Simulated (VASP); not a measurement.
# TaRh3 (Pm-3m) in VASP: further runs

TaRh3 is run at these levels: PBEsol+D3(BJ); tasks: single point.

Everything below comes from runs of VASP 6.6.1. Logs are shortened: lines on timing, memory, paths and dates and some standing lists are left out, and cuts for length are marked.

**1. The cell of the first run**

Symmetry: Pm-3m, No. 221, cubic system. Conventional cell: a = 3.860 Å, b = 3.860 Å, c = 3.860 Å, α = 90.00°, β = 90.00°, γ = 90.00°. Ta (site symmetry m-3m) has 12 Rh at 2.73 Å within 3.6 Å. Within 3.6 Å of Rh (site symmetry 4/mmm) lie 4 Ta at 2.73 Å and 8 Rh at 2.73 Å.

**2. Single point, PBEsol+D3(BJ)**

INCAR reads:

```
SYSTEM = TaRh3
  ALGO = Normal
  EDIFF = 1E-6
  ENCUT = 500
  GGA = PS
  GGA_COMPAT = .FALSE.
  ISIF = 2
  ISMEAR = -1
  IVDW = 12
  LASPH = .TRUE.
  LCHARG = .FALSE.
  LREAL = .FALSE.
  LWAVE = .FALSE.
  NBANDS = 36
  NELM = 120
  PREC = Accurate
  SIGMA = 0.1
```

KPOINTS reads:

```
k-points
0
G
  4 4 4
  0 0 0
```

POSCAR reads:

```
TaRh3
1.0
    3.8600000000      0.0000000000      0.0000000000
    0.0000000000      3.8600000000      0.0000000000
    0.0000000000      0.0000000000      3.8600000000
Ta Rh
1 3
Direct
    0.0000000000      0.0000000000      0.0000000000
    0.0000000000      0.5000000000      0.5000000000
    0.5000000000      0.0000000000      0.5000000000
    0.5000000000      0.5000000000      0.0000000000
```

Potentials or basis: VASP PAW PBE potentials, release 64 (Ta_pv, Rh_pv).

The run is started by

```bash
$ cat potpaw_PBE.64/Ta_pv/POTCAR potpaw_PBE.64/Rh_pv/POTCAR > POTCAR
$ mpirun -np 1 vasp_std > vasp.out
```

OUTCAR:

```text
SYSTEM = TaRh3
   EDIFF = 1E-6
   ENCUT = 500
   GGA = PS
   ISIF = 2
   ISMEAR = -1
   IVDW = 12
   LASPH = .TRUE.
   LREAL = .FALSE.
   NELM = 120
   PREC = Accurate
 IVDW          = 12

 ion  position               nearest neighbor table
   1  0.000  0.000  0.000-   2 2.73   3 2.73   4 2.73   2 2.73   3 2.73   2 2.73   4 2.73   2 2.73
                             3 2.73   4 2.73   3 2.73   4 2.73
   2  0.000  0.500  0.500-   1 2.73   3 2.73   4 2.73   1 2.73   4 2.73   1 2.73   3 2.73   1 2.73
                             3 2.73   4 2.73   4 2.73   3 2.73
   3  0.500  0.000  0.500-   1 2.73   2 2.73   4 2.73   1 2.73   4 2.73   2 2.73   4 2.73   4 2.73
                             1 2.73   2 2.73   1 2.73   2 2.73
   4  0.500  0.500  0.000-   1 2.73   2 2.73   3 2.73   2 2.73   3 2.73   1 2.73   3 2.73   3 2.73
                             1 2.73   2 2.73   2 2.73   1 2.73

  LATTYP: Found a simple cubic cell.
 ALAT       =     3.8600000000

  Lattice vectors:

 A1 = (   3.8600000000,   0.0000000000,   0.0000000000)
 A2 = (   0.0000000000,   3.8600000000,   0.0000000000)
 A3 = (   0.0000000000,   0.0000000000,   3.8600000000)

Analysis of symmetry for initial positions (statically):
=====================================================================
 Subroutine PRICEL returns:
 Original cell was already a primitive cell.

 Routine SETGRP: Setting up the symmetry group for a
 simple cubic supercell.

 Subroutine GETGRP returns: Found 48 space group operations
 (whereof 48 operations were pure point group operations)
 out of a pool of 48 trial point group operations.

The static configuration has the point symmetry O_h .

Analysis of symmetry for dynamics (positions and initial velocities):
=====================================================================
 Subroutine PRICEL returns:
 Original cell was already a primitive cell.

 Routine SETGRP: Setting up the symmetry group for a
 simple cubic supercell.

 Subroutine GETGRP returns: Found 48 space group operations
 (whereof 48 operations were pure point group operations)
 out of a pool of 48 trial point group operations.

The dynamic configuration has the point symmetry O_h .

 Subroutine INISYM returns: Found 48 space group operations
 (whereof 48 operations are pure point group operations),
 and found     1 'primitive' translations

----------------------------------------------------------------------------------------

[... 79 lines left out ...]
   ENCUT  =  500.0 eV  36.75 Ry    6.06 a.u.   7.04  7.04  7.04*2*pi/ulx,y,z
   NELM   =    120;   NELMIN=  2; NELMDL= -5     # of ELM steps
   EDIFF  = 0.1E-05   stopping-criterion for ELM
   LREAL  =      F    real-space projection
   EDIFFG = 0.1E-04   stopping-criterion for IOM
   NSW    =      0    number of steps for IOM
   IBRION =     -1    ionic relax: 0-MD 1-quasi-New 2-CG
   NFREE  =      0    steps in history (QN), initial steepest desc. (CG)
   ISIF   =      2    stress and relaxation
   ISYM   =      2    0-nonsym 1-usesym 2-fastsym
   POTIM  = 0.5000    time-step for ionic-motion
   TEBEG  =    0.0;   TEEND  =   0.0 temperature during run
   PSTRESS=    0.0 pullay stress
   NELECT =      56.0000    total number of electrons
   NUPDOWN=      -1.0000    fix difference up-down
   EMIN   =  10.00;   EMAX   =-10.00  energy-range for DOS
   EFERMI =   0.00;   METHOD = LEGACY
   ISMEAR =    -1;   SIGMA  =   0.10  broadening in eV -4-tet -1-fermi 0-gaus
   EFERMI_NEDOS =   21; number of points for ismear=-14 and -15
   IALGO  =     38    algorithm
   IMIX   =      4    mixing-type and parameters
     AMIX     =   0.40;   BMIX     =  1.00
     AMIX_MAG =   1.60;   BMIX_MAG =  1.00
  volume/ion in A,a.u.               =      14.38        97.03
  Fermi-wavevector in a.u.,A,eV,Ry     =   1.622620  3.066307 35.822728  2.632896
  Thomas-Fermi vector in A             =   2.716204
   LORBIT       =      0    0 simple, 1 ext, 2 COOP (PROOUT), +10 PAW based schemes
   GGA     = PS    functional components
   LHFCALC =     F    Hartree Fock is set to
   AEXX    =    0.0000 exact exchange contribution
   IVDW    =    12    specifies the selected vdW correction
   LEPSILON=     F    determine dielectric tensor
   LRPA    =     F    only Hartree local field effects (RPA)
 non-spin polarized calculation
  energy-cutoff  :      500.00
  volume of cell :       57.51
 maximum number of plane-waves:      1492
   NGX = 15   NGY = 15   NGZ = 15

 number of electron      56.0000008 magnetization

 Free energy of the ion-electron system (eV)
  ---------------------------------------------------
  ext. energy  EPLUGINS =         0.00000000
  ---------------------------------------------------
  free energy    TOTEN  =       -39.52179486 eV

  energy without entropy =      -39.44249895  energy(sigma->0) =      -39.48214690

 E-fermi :  10.3894     XC(G=0): -13.9463

 val. band max:       10.3646324032   @ k =   0.2500   0.2500   0.0000
 cond. band min:      10.5891722746   @ k =   0.2500   0.2500   0.0000
 fundamental gap:      0.2245398714
 Fermi energy:        10.3894366914

 k-point     1 :       0.0000    0.0000    0.0000
  band No.  band energies     occupation
      1     -36.2814      2.00000
      2     -36.2814      2.00000
      3     -36.2814      2.00000
      4     -36.0409      2.00000
      5     -36.0409      2.00000
      6     -36.0409      2.00000
[... 379 lines left out ...]
     35      14.0109      0.00000
     36      14.0109      0.00000

------------------------ aborting loop because EDIFF is reached ----------------------------------------

 Edisp (eV)   -2.63458

 E8    (eV) :    -1.8313

  FORCE on cell =-STRESS in cart. coord.  units (eV):
  Direction    XX          YY          ZZ          XY          YZ          ZX
  --------------------------------------------------------------------------------------
  -------------------------------------------------------------------------------------
  Total      -3.72809    -3.72809    -3.72809    -0.00000    -0.00000    -0.00000
  in kB    -103.85677  -103.85677  -103.85677    -0.00000    -0.00000    -0.00000
  external pressure =     -103.86 kB  Pullay stress =        0.00 kB

 VOLUME and BASIS-vectors are now :
 -----------------------------------------------------------------------------
  energy-cutoff  :      500.00
  volume of cell :       57.51
      direct lattice vectors                 reciprocal lattice vectors
     3.860000000  0.000000000  0.000000000     0.259067358  0.000000000  0.000000000
     0.000000000  3.860000000  0.000000000     0.000000000  0.259067358  0.000000000
     0.000000000  0.000000000  3.860000000     0.000000000  0.000000000  0.259067358

 POSITION                                       TOTAL-FORCE (eV/Angst)
 -----------------------------------------------------------------------------------
      0.00000      0.00000      0.00000         0.000000      0.000000      0.000000
      0.00000      1.93000      1.93000         0.000000      0.000000      0.000000
      1.93000      0.00000      1.93000         0.000000      0.000000      0.000000
      1.93000      1.93000      0.00000         0.000000      0.000000      0.000000
 -----------------------------------------------------------------------------------
    total drift:                                0.000000      0.000000      0.000000

  FREE ENERGIE OF THE ION-ELECTRON SYSTEM (eV)
  ---------------------------------------------------
  free  energy   TOTEN  =       -42.1563744922 eV

  energy  without entropy=      -42.0770785825  energy(sigma->0) =      -42.11672654
```

OSZICAR:

```text
N       E                     dE             d eps       ncg     rms          rms(c)
DAV:   1     0.677213890857E+03    0.67721E+03   -0.33059E+04   720   0.172E+03
DAV:   2    -0.165520712988E+02   -0.69377E+03   -0.67716E+03   760   0.545E+02
DAV:   3    -0.416890688023E+02   -0.25137E+02   -0.24532E+02   792   0.109E+02
DAV:   4    -0.420020185733E+02   -0.31295E+00   -0.31252E+00   752   0.122E+01
DAV:   5    -0.420060615569E+02   -0.40430E-02   -0.40429E-02   796   0.140E+00    0.238E+01
DAV:   6    -0.399068348512E+02    0.20992E+01   -0.60059E+00   740   0.178E+01    0.872E+00
DAV:   7    -0.397152029683E+02    0.19163E+00   -0.18290E+00   760   0.675E+00    0.444E+00
DAV:   8    -0.395303367359E+02    0.18487E+00   -0.72058E-01   780   0.513E+00    0.129E+00
DAV:   9    -0.395221042231E+02    0.82325E-02   -0.12716E-02   776   0.847E-01    0.170E-01
DAV:  10    -0.395217909665E+02    0.31326E-03   -0.11804E-03   784   0.268E-01    0.524E-02
DAV:  11    -0.395217957372E+02   -0.47707E-05   -0.74452E-05   772   0.540E-02    0.235E-02
DAV:  12    -0.395217968456E+02   -0.11083E-05   -0.12451E-05   680   0.221E-02    0.128E-02
DAV:  13    -0.395217947920E+02    0.20536E-05   -0.12014E-06   504   0.659E-03    0.106E-03
DAV:  14    -0.395217948584E+02   -0.66464E-07   -0.11029E-07   384   0.228E-03
   1 F= -.42156374E+02 E0= -.42116727E+02  d E =-.792959E-01
```

stdout:

```text
POSCAR found type information on POSCAR TaRh
 POSCAR found :  2 types and       4 ions
 scaLAPACK will be used
 -----------------------------------------------------------------------------
|                                                                             |
|                                                                             |
|     You enforced a specific xc type in the INCAR file but a different       |
|     I HOPE YOU KNOW WHAT YOU ARE DOING!                                     |
|                                                                             |
 -----------------------------------------------------------------------------

 LDA part: xc-table for (Slater+PW92), standard interpolation
 POSCAR, INCAR and KPOINTS ok, starting setup
 FFT: planning ... GRIDC
 FFT: planning ... GRID_SOFT
 FFT: planning ... GRID
 WAVECAR not read
 entering main loop
```

It took 8.9 s on 1 thread of AMD EPYC 9R45 (Zen 5), shared host; peak memory 0.14 GiB.

What came out:

```
Free energy                : -42.1564 eV
Pressure                   : -10.4 GPa
Band gap on the k mesh     : zero (bands 28 and 29 overlap by 1.98 eV)
Dispersion energy per atom : -0.659 eV
```

Caveat: the k points lie up to 0.41 Å⁻¹ apart, too coarse for converged energies and pressures of a metal; the PAW data sets were made with another functional, which shifts forces and pressure a little; spin-orbit coupling is left out, which moves the levels of the heavy elements.

**3. Single point, PBEsol+D3(BJ)**

INCAR reads:

```
  PREC = Accurate
  ENCUT = 500
  EDIFF = 1E-6
  ISMEAR = -1
  SIGMA = 0.1
  LREAL = F
  LASPH = T
  NELM = 120
  ALGO = Normal
  ISIF = 2
  LWAVE = F
  LCHARG = F
  GGA = PS
  IVDW = 12
  NBANDS = 36
  GGA_COMPAT = F
```

KPOINTS reads:

```
regular mesh
0
Gamma
  4 4 4
```

POSCAR is that of step 2.

Potentials or basis: VASP PAW PBE potentials, release 64 (Ta_pv, Rh_pv).

The run is started by

```bash
$ cat potpaw_PBE.64/Ta_pv/POTCAR potpaw_PBE.64/Rh_pv/POTCAR > POTCAR
$ mpirun -np 1 vasp_std > vasp.out
```

OUTCAR:

```text
PREC = Accurate
   ENCUT = 500
   EDIFF = 1E-6
   ISMEAR = -1
   LREAL = F
   LASPH = T
   NELM = 120
   ISIF = 2
   GGA = PS
   IVDW = 12
 IVDW          = 12

 ion  position               nearest neighbor table
   1  0.000  0.000  0.000-   2 2.73   3 2.73   4 2.73   2 2.73   3 2.73   2 2.73   4 2.73   2 2.73
                             3 2.73   4 2.73   3 2.73   4 2.73
   2  0.000  0.500  0.500-   1 2.73   3 2.73   4 2.73   1 2.73   4 2.73   1 2.73   3 2.73   1 2.73
                             3 2.73   4 2.73   4 2.73   3 2.73
   3  0.500  0.000  0.500-   1 2.73   2 2.73   4 2.73   1 2.73   4 2.73   2 2.73   4 2.73   4 2.73
                             1 2.73   2 2.73   1 2.73   2 2.73
   4  0.500  0.500  0.000-   1 2.73   2 2.73   3 2.73   2 2.73   3 2.73   1 2.73   3 2.73   3 2.73
                             1 2.73   2 2.73   2 2.73   1 2.73

  LATTYP: Found a simple cubic cell.
 ALAT       =     3.8600000000

  Lattice vectors:

 A1 = (   3.8600000000,   0.0000000000,   0.0000000000)
 A2 = (   0.0000000000,   3.8600000000,   0.0000000000)
 A3 = (   0.0000000000,   0.0000000000,   3.8600000000)

Analysis of symmetry for initial positions (statically):
=====================================================================
 Subroutine PRICEL returns:
 Original cell was already a primitive cell.

 Routine SETGRP: Setting up the symmetry group for a
 simple cubic supercell.

 Subroutine GETGRP returns: Found 48 space group operations
 (whereof 48 operations were pure point group operations)
 out of a pool of 48 trial point group operations.

The static configuration has the point symmetry O_h .

Analysis of symmetry for dynamics (positions and initial velocities):
=====================================================================
 Subroutine PRICEL returns:
 Original cell was already a primitive cell.

 Routine SETGRP: Setting up the symmetry group for a
 simple cubic supercell.

 Subroutine GETGRP returns: Found 48 space group operations
 (whereof 48 operations were pure point group operations)
 out of a pool of 48 trial point group operations.
[... 109 lines left out ...]
     AMIX     =   0.40;   BMIX     =  1.00
     AMIX_MAG =   1.60;   BMIX_MAG =  1.00
  volume/ion in A,a.u.               =      14.38        97.03
  Fermi-wavevector in a.u.,A,eV,Ry     =   1.622620  3.066307 35.822728  2.632896
  Thomas-Fermi vector in A             =   2.716204
   LORBIT       =      0    0 simple, 1 ext, 2 COOP (PROOUT), +10 PAW based schemes
   GGA     = PS    functional components
   LHFCALC =     F    Hartree Fock is set to
   AEXX    =    0.0000 exact exchange contribution
   IVDW    =    12    specifies the selected vdW correction
   LEPSILON=     F    determine dielectric tensor
   LRPA    =     F    only Hartree local field effects (RPA)
 non-spin polarized calculation
  energy-cutoff  :      500.00
  volume of cell :       57.51
 maximum number of plane-waves:      1492
   NGX = 15   NGY = 15   NGZ = 15

 number of electron      56.0000008 magnetization

 Free energy of the ion-electron system (eV)
  ---------------------------------------------------
  ext. energy  EPLUGINS =         0.00000000
  ---------------------------------------------------
  free energy    TOTEN  =       -39.52179486 eV

  energy without entropy =      -39.44249895  energy(sigma->0) =      -39.48214690

 E-fermi :  10.3894     XC(G=0): -13.9463

 val. band max:       10.3646324032   @ k =   0.2500   0.2500   0.0000
 cond. band min:      10.5891722746   @ k =   0.2500   0.2500   0.0000
 fundamental gap:      0.2245398714
 Fermi energy:        10.3894366914

 k-point     1 :       0.0000    0.0000    0.0000
  band No.  band energies     occupation
      1     -36.2814      2.00000
      2     -36.2814      2.00000
      3     -36.2814      2.00000
      4     -36.0409      2.00000
      5     -36.0409      2.00000
      6     -36.0409      2.00000
[... 379 lines left out ...]
     35      14.0109      0.00000
     36      14.0109      0.00000

------------------------ aborting loop because EDIFF is reached ----------------------------------------

 Edisp (eV)   -2.63458

 E8    (eV) :    -1.8313

  FORCE on cell =-STRESS in cart. coord.  units (eV):
  Direction    XX          YY          ZZ          XY          YZ          ZX
  --------------------------------------------------------------------------------------
  -------------------------------------------------------------------------------------
  Total      -3.72809    -3.72809    -3.72809    -0.00000    -0.00000    -0.00000
  in kB    -103.85677  -103.85677  -103.85677    -0.00000    -0.00000    -0.00000
  external pressure =     -103.86 kB  Pullay stress =        0.00 kB

 VOLUME and BASIS-vectors are now :
 -----------------------------------------------------------------------------
  energy-cutoff  :      500.00
  volume of cell :       57.51
      direct lattice vectors                 reciprocal lattice vectors
     3.860000000  0.000000000  0.000000000     0.259067358  0.000000000  0.000000000
     0.000000000  3.860000000  0.000000000     0.000000000  0.259067358  0.000000000
     0.000000000  0.000000000  3.860000000     0.000000000  0.000000000  0.259067358

 POSITION                                       TOTAL-FORCE (eV/Angst)
 -----------------------------------------------------------------------------------
      0.00000      0.00000      0.00000         0.000000      0.000000      0.000000
      0.00000      1.93000      1.93000         0.000000      0.000000      0.000000
      1.93000      0.00000      1.93000         0.000000      0.000000      0.000000
      1.93000      1.93000      0.00000         0.000000      0.000000      0.000000
 -----------------------------------------------------------------------------------
    total drift:                                0.000000      0.000000      0.000000

  FREE ENERGIE OF THE ION-ELECTRON SYSTEM (eV)
  ---------------------------------------------------
  free  energy   TOTEN  =       -42.1563744922 eV

  energy  without entropy=      -42.0770785825  energy(sigma->0) =      -42.11672654
```

stdout:

```text
POSCAR found type information on POSCAR TaRh
 POSCAR found :  2 types and       4 ions
 scaLAPACK will be used
 -----------------------------------------------------------------------------
|                                                                             |
|                                                                             |
|     You enforced a specific xc type in the INCAR file but a different       |
|     I HOPE YOU KNOW WHAT YOU ARE DOING!                                     |
|                                                                             |
 -----------------------------------------------------------------------------

 LDA part: xc-table for (Slater+PW92), standard interpolation
 POSCAR, INCAR and KPOINTS ok, starting setup
 FFT: planning ... GRIDC
 FFT: planning ... GRID_SOFT
 FFT: planning ... GRID
 WAVECAR not read
 entering main loop
```

It took 8.8 s on 1 thread of AMD EPYC 9R45 (Zen 5), shared host; peak memory 0.14 GiB.

What came out:

| Property | Result |
| --- | --- |
| Free energy | -42.1564 eV |
| Pressure | -10.4 GPa |
| Band gap on the k mesh | zero (bands 28 and 29 overlap by 1.98 eV) |
| Dispersion energy per atom | -0.659 eV |

Levels at points of the mesh, in eV from the Fermi level:
```csv
k point,band 24,band 25,band 26,band 27,band 28,band 29,band 30,band 31,band 32,band 33
"(0.00, 0.00, 0.00)",-0.56,0.45,0.95,0.95,0.95,3.14,3.14,3.24,3.24,3.24
"(0.50, 0.00, 0.00)",-1.56,-1.45,-1.45,-1.32,-0.24,0.72,0.72,0.96,1.60,2.07
"(0.50, 0.50, 0.00)",-2.42,-1.94,-1.79,-1.79,-1.23,-1.03,1.37,1.37,1.67,2.96
"(0.50, 0.50, 0.50)",-2.28,0.52,0.52,0.52,0.60,0.78,0.78,0.78,2.77,2.77
```

Caveat: the k points lie up to 0.41 Å⁻¹ apart, too coarse for converged energies and pressures of a metal; the PAW data sets were made with another functional, which shifts forces and pressure a little; spin-orbit coupling is left out, which moves the levels of the heavy elements.
